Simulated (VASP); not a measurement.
# GdBi (Fm-3m) in VASP: single point with r2SCAN

Aim: the single point of GdBi with r2SCAN.

Everything below comes from runs of VASP 6.6.1. Logs are shortened: lines on timing, memory, paths and dates and some standing lists are left out, and cuts for length are marked.

### 1 The cell of the first run

Symmetry: Fm-3m, No. 225, cubic system. The conventional cell has a = 6.382 Å, b = 6.382 Å, c = 6.382 Å, α = 90.00°, β = 90.00°, γ = 90.00°. Gd (site symmetry m-3m) has 6 Bi at 3.19 Å within 4.2 Å. Within 4.2 Å of Bi (site symmetry m-3m) lie 6 Gd at 3.19 Å.

### 2 Single point, r2SCAN, collinear spin, ferromagnetic start

POSCAR

```
GdBi
1.0
    0.0000000000      3.1908577275      3.1908577275
    3.1908577275      0.0000000000      3.1908577275
    3.1908577275      3.1908577275      0.0000000000
Gd Bi
1 1
Direct
    0.0000000000      0.0000000000      0.0000000000
    0.5000000000      0.5000000000      0.5000000000
```

INCAR.step1

```
  PREC = Accurate
  ENCUT = 520
  ISMEAR = 0
  SIGMA = 0.1
  LREAL = False
  LASPH = True
  NELM = 150
  ISPIN = 2
  MAGMOM = 4.9 0
  LMAXMIX = 6
  NBANDS = 28
  GGA = PE
  ALGO = Normal
  EDIFF = 1E-4
  LWAVE = True
  LCHARG = False
```

INCAR.step2

```
  PREC = Accurate
  ENCUT = 520
  EDIFF = 1E-7
  ISMEAR = 0
  SIGMA = 0.1
  LREAL = False
  LASPH = True
  NELM = 150
  ALGO = Normal
  ISIF = 2
  LWAVE = False
  LCHARG = False
  ISPIN = 2
  MAGMOM = 4.9 0
  LORBIT = 11
  LMAXMIX = 6
  METAGGA = R2SCAN
  LMIXTAU = True
  NBANDS = 28
  ISTART = 1
```

KPOINTS

```
Automatic mesh
0
Gamma
  8 8 8
```

Potentials or basis: VASP PAW PBE potentials, release 64 (Gd, Bi_d).

The run is started by

```bash
cat potpaw_PBE.64/Gd/POTCAR potpaw_PBE.64/Bi_d/POTCAR > POTCAR
cp INCAR.step1 INCAR
mpirun -np 1 vasp_std > vasp.out
cp INCAR.step2 INCAR
mpirun -np 1 vasp_std > vasp.out
```

OUTCAR:

```text
PREC = Accurate
   ENCUT = 520
   EDIFF = 1E-7
   ISMEAR = 0
   LREAL = False
   LASPH = True
   NELM = 150
   ISIF = 2
   ISPIN = 2
   LORBIT = 11
   METAGGA = R2SCAN
   ISTART = 1

 ion  position               nearest neighbor table
   1  0.000  0.000  0.000-   2 3.19   2 3.19   2 3.19   2 3.19   2 3.19   2 3.19
   2  0.500  0.500  0.500-   1 3.19   1 3.19   1 3.19   1 3.19   1 3.19   1 3.19

  LATTYP: Found a face centered cubic cell.
 ALAT       =     6.3817154550

  Lattice vectors:

 A1 = (   0.0000000000,   3.1908577275,   3.1908577275)
 A2 = (   3.1908577275,   0.0000000000,   3.1908577275)
 A3 = (   3.1908577275,   3.1908577275,   0.0000000000)

Analysis of symmetry for initial positions (statically):
=====================================================================
 Subroutine PRICEL returns:
 Original cell was already a primitive cell.

 Routine SETGRP: Setting up the symmetry group for a
 face centered cubic supercell.

 Subroutine GETGRP returns: Found 48 space group operations
 (whereof 48 operations were pure point group operations)
 out of a pool of 48 trial point group operations.

The static configuration has the point symmetry O_h .

Analysis of symmetry for dynamics (positions and initial velocities):
=====================================================================
 Subroutine PRICEL returns:
 Original cell was already a primitive cell.

 Routine SETGRP: Setting up the symmetry group for a
 face centered cubic supercell.

 Subroutine GETGRP returns: Found 48 space group operations
 (whereof 48 operations were pure point group operations)
 out of a pool of 48 trial point group operations.

The dynamic configuration has the point symmetry O_h .

Analysis of structural, dynamic, and magnetic symmetry:
=====================================================================
 Subroutine PRICEL returns:
 Original cell was already a primitive cell.

 Routine SETGRP: Setting up the symmetry group for a
 face centered cubic supercell.

 Subroutine GETGRP returns: Found 48 space group operations
 (whereof 48 operations were pure point group operations)
 out of a pool of 48 trial point group operations.

The overall configuration has the point symmetry O_h .

 Subroutine INISYM returns: Found 48 space group operations
 (whereof 48 operations are pure point group operations),
 and found     1 'primitive' translations

----------------------------------------------------------------------------------------

                                     Primitive cell

  volume of cell :      64.9759

  direct lattice vectors                    reciprocal lattice vectors
     0.000000000  3.190857728  3.190857728    -0.156697679  0.156697679  0.156697679
     3.190857728  0.000000000  3.190857728     0.156697679 -0.156697679  0.156697679
     3.190857728  3.190857728  0.000000000     0.156697679  0.156697679 -0.156697679

  length of vectors
     4.512554274  4.512554274  4.512554274     0.271408342  0.271408342  0.271408342

  position of ions in fractional coordinates (direct lattice)
     0.000000000  0.000000000  0.000000000
     0.500000000  0.500000000  0.500000000

  ion indices of the primitive-cell ions
   primitive index   ion index
                 1           1
                 2           2

----------------------------------------------------------------------------------------

 KPOINTS: Automatic mesh

Automatic generation of k-mesh.
 Grid dimensions read from file:
 generate k-points for:    8    8    8

 Generating k-lattice:

  Cartesian coordinates                     Fractional coordinates (reciprocal lattice)
    -0.019587210  0.019587210  0.019587210     0.125000000  0.000000000  0.000000000
     0.019587210 -0.019587210  0.019587210     0.000000000  0.125000000  0.000000000
     0.019587210  0.019587210 -0.019587210     0.000000000  0.000000000  0.125000000

  Length of vectors
     0.033926043  0.033926043  0.033926043

  Shift w.r.t. Gamma in fractional coordinates (k-lattice)
     0.000000000  0.000000000  0.000000000

 Subroutine IBZKPT returns following result:
 ===========================================

 Found     29 irreducible k-points:

 Following reciprocal coordinates:
            Coordinates               Weight
  0.000000  0.000000  0.000000      1.000000
  0.125000  0.000000  0.000000      8.000000
  0.250000  0.000000  0.000000      8.000000
  0.375000  0.000000  0.000000      8.000000
  0.500000  0.000000  0.000000      4.000000
  0.125000  0.125000  0.000000      6.000000
[... 16 lines left out ...]
  0.500000  0.250000  0.125000     48.000000
 -0.375000  0.250000  0.125000     24.000000
 [... further k-points ...]
   k-points           NKPTS =     29   k-points in BZ     NKDIM =     29   number of bands    NBANDS=     28
   number of dos      NEDOS =    301   number of ions     NIONS =      2
   total plane-waves  NPLWV =  46656
   dimension x,y,z NGX =    36 NGY =   36 NGZ =   36
   dimension x,y,z NGXF=    72 NGYF=   72 NGZF=   72
   ions per type =               1   1
   NGX,Y,Z   is equivalent  to a cutoff of  13.26, 13.26, 13.26 a.u.
   NGXF,Y,Z  is equivalent  to a cutoff of  26.53, 26.53, 26.53 a.u.
 SYSTEM =  unknown system
   PREC   = accura    normal or accurate (medium, high low for compatibility)
   ISTART =      1    job   : 0-new  1-cont  2-samecut
   ICHARG =      0    charge: 1-file 2-atom 10-const
   ISPIN  =      2    spin polarized calculation?
   LNONCOLLINEAR =      F non collinear calculations
   LSORBIT =      F    spin-orbit coupling
   LASPH  =      T    aspherical Exc in radial PAW
   ENCUT  =  520.0 eV  38.22 Ry    6.18 a.u.   8.39  8.39  8.39*2*pi/ulx,y,z
   NELM   =    150;   NELMIN=  2; NELMDL=  0     # of ELM steps
   EDIFF  = 0.1E-06   stopping-criterion for ELM
   LREAL  =      F    real-space projection
   EDIFFG = 0.1E-05   stopping-criterion for IOM
   NSW    =      0    number of steps for IOM
   IBRION =     -1    ionic relax: 0-MD 1-quasi-New 2-CG
   NFREE  =      0    steps in history (QN), initial steepest desc. (CG)
   ISIF   =      2    stress and relaxation
   ISYM   =      2    0-nonsym 1-usesym 2-fastsym
   POTIM  = 0.5000    time-step for ionic-motion
   TEBEG  =    0.0;   TEEND  =   0.0 temperature during run
   PSTRESS=    0.0 pullay stress
   NELECT =      33.0000    total number of electrons
   NUPDOWN=      -1.0000    fix difference up-down
   EMIN   =  10.00;   EMAX   =-10.00  energy-range for DOS
   EFERMI =   0.00;   METHOD = LEGACY
   ISMEAR =     0;   SIGMA  =   0.10  broadening in eV -4-tet -1-fermi 0-gaus
   EFERMI_NEDOS =   21; number of points for ismear=-14 and -15
   IALGO  =     38    algorithm
   IMIX   =      4    mixing-type and parameters
     AMIX     =   0.40;   BMIX     =  1.00
     AMIX_MAG =   1.60;   BMIX_MAG =  1.00
  volume/ion in A,a.u.               =      32.49       219.24
  Fermi-wavevector in a.u.,A,eV,Ry     =   1.306157  2.468279 23.212165  1.706046
  Thomas-Fermi vector in A             =   2.436978
   LORBIT       =     11    0 simple, 1 ext, 2 COOP (PROOUT), +10 PAW based schemes
   METAGGA = R2SCAN    functional components
   LHFCALC =     F    Hartree Fock is set to
   AEXX    =    0.0000 exact exchange contribution
   IVDW    =     0    specifies the selected vdW correction
   LEPSILON=     F    determine dielectric tensor
   LRPA    =     F    only Hartree local field effects (RPA)
 spin polarized calculation
 Gauss-broadening in eV      SIGMA  =   0.10
  energy-cutoff  :      520.00
  volume of cell :       64.98
 maximum number of plane-waves:      1807
 NGX is ok and might be reduce to    36
   NGX = 17   NGY = 17   NGZ = 17

 number of electron      33.0000011 magnetization       7.0069916

 Free energy of the ion-electron system (eV)
  ---------------------------------------------------
  ext. energy  EPLUGINS =         0.00000000
  ---------------------------------------------------
  free energy    TOTEN  =      -101.76485774 eV

  energy without entropy =     -101.76401477  energy(sigma->0) =     -101.76443626

 E-fermi :   4.9541     XC(G=0): -10.5645

 val. band max:        4.9276139811   @ k =   0.1250   0.1250   0.0000
 cond. band min:       4.9782527901   @ k =   0.0000   0.0000   0.0000
 fundamental gap:      0.0506388090
 Fermi energy:         4.9540513223

 spin component 1

 k-point     1 :       0.0000    0.0000    0.0000
  band No.  band energies     occupation
      1     -42.5944      1.00000
      2     -19.2199      1.00000
      3     -19.2199      1.00000
      4     -19.2199      1.00000
      5     -17.5495      1.00000
      6     -17.5495      1.00000
[... 20 lines left out ...]
     27      11.6615      0.00000
     28      16.4348      0.00000
[... 683 lines left out ...]
 k-point    24 :      -0.3750    0.2500    0.1250
  band No.  band energies     occupation
      1     -42.5911      1.00000
      2     -19.3060      1.00000
      3     -19.2881      1.00000
      4     -19.2847      1.00000
      5     -17.5006      1.00000
      6     -17.4767      1.00000
[... 20 lines left out ...]
     27      13.1903      0.00000
     28      13.8921      0.00000

 [... further k-points ...]

 spin component 2

 k-point     1 :       0.0000    0.0000    0.0000
  band No.  band energies     occupation
      1     -38.8223      1.00000
      2     -17.5641      1.00000
      3     -17.5641      1.00000
      4     -17.5058      1.00000
      5     -17.5058      1.00000
      6     -17.5058      1.00000
[... 20 lines left out ...]
     27      11.9513      0.00000
     28      17.2373      0.00000
[... 683 lines left out ...]
 k-point    24 :      -0.3750    0.2500    0.1250
  band No.  band energies     occupation
      1     -38.8171      1.00000
      2     -17.6862      1.00000
      3     -17.6434      1.00000
      4     -17.5155      1.00000
      5     -17.4982      1.00000
      6     -17.4925      1.00000
[... 20 lines left out ...]
     27      14.0830      0.00000
     28      14.3701      0.00000

 [... further k-points ...]

------------------------ aborting loop because EDIFF is reached ----------------------------------------

  FORCE on cell =-STRESS in cart. coord.  units (eV):
  Direction    XX          YY          ZZ          XY          YZ          ZX
  --------------------------------------------------------------------------------------
  -------------------------------------------------------------------------------------
  Total       -0.0264590     -0.0264590     -0.0264590      0.0000000     -0.0000000     -0.0000000
  in kB       -0.6524267     -0.6524267     -0.6524267      0.0000000     -0.0000000     -0.0000000
  external PRESSURE =      -0.6524267 kB  Pullay stress =       0.0000000 kB

 VOLUME and BASIS-vectors are now :
 -----------------------------------------------------------------------------
  energy-cutoff  :      520.00
  volume of cell :       64.98
      direct lattice vectors                 reciprocal lattice vectors
     0.000000000  3.190857728  3.190857728    -0.156697679  0.156697679  0.156697679
     3.190857728  0.000000000  3.190857728     0.156697679 -0.156697679  0.156697679
     3.190857728  3.190857728  0.000000000     0.156697679  0.156697679 -0.156697679

 POSITION                                       TOTAL-FORCE (eV/Angst)
 -----------------------------------------------------------------------------------
      0.00000      0.00000      0.00000         0.000000     -0.000000     -0.000000
      3.19086      3.19086      3.19086        -0.000000      0.000000      0.000000
 -----------------------------------------------------------------------------------
    total drift:                                0.000000      0.000000      0.000000

  FREE ENERGIE OF THE ION-ELECTRON SYSTEM (eV)
  ---------------------------------------------------
  free  energy   TOTEN  =      -101.7648577402 eV

  energy  without entropy=     -101.7640147702  energy(sigma->0) =     -101.76443626

 total charge

# of ion       s       p       d       f       tot
--------------------------------------------------
    1        2.030   5.633   0.496   6.985  15.144
    2        1.387   1.816   9.862   0.000  13.065
--------------------------------------------------
tot          3.417   7.449  10.358   6.985  28.208

 magnetization (x)

# of ion       s       p       d       f       tot
--------------------------------------------------
    1       -0.011  -0.138   0.090   6.854   6.795
    2       -0.007  -0.080   0.004   0.000  -0.083
--------------------------------------------------
tot         -0.017  -0.218   0.094   6.854   6.713
```

Wall time 22 min (1 thread of Intel Xeon 8259CL, shared host); peak memory 0.34 GiB.

Results:

- Free energy: -101.7649 eV
- Pressure: -0.1 GPa
- Band gap on the k mesh: zero (filled and empty bands overlap)
- Net moment: 7.01 μB per cell
- Site moments: Gd +6.79; Bi -0.08 μB
- Valence electrons inside the program's atomic spheres: Gd 15.14; Bi 13.06

Levels at points of the mesh, in eV from the Fermi level:
Spin up:
```csv
k point,band 18,band 19,band 20,band 21,band 22,band 23
"(0.00, 0.00, 0.00)",0.86,0.86,0.86,0.97,0.97,0.97
"(0.50, 0.00, 0.00)",-4.35,-2.03,-2.03,2.55,2.55,2.83
"(0.50, 0.50, 0.00)",-2.90,-0.70,-0.70,-0.42,2.32,2.80
```
Spin down:
| k point | band 11 | band 12 | band 13 | band 14 | band 15 | band 16 |
| --- | --- | --- | --- | --- | --- | --- |
| (0.00, 0.00, 0.00) | 0.02 | 0.02 | 0.02 | 1.06 | 1.23 | 1.23 |
| (0.50, 0.00, 0.00) | -4.12 | -1.79 | -1.79 | 1.05 | 1.13 | 1.13 |
| (0.50, 0.50, 0.00) | -2.69 | -0.85 | -0.85 | 0.13 | 1.14 | 1.14 |

Caveat: the PAW data sets were made with another functional, which shifts forces and pressure a little; spin-orbit coupling is left out, which moves the levels of the heavy elements; semilocal functionals describe open f shells poorly, which spoils levels, moments and volumes. The state reached can hang on the start; a lower one may exist.
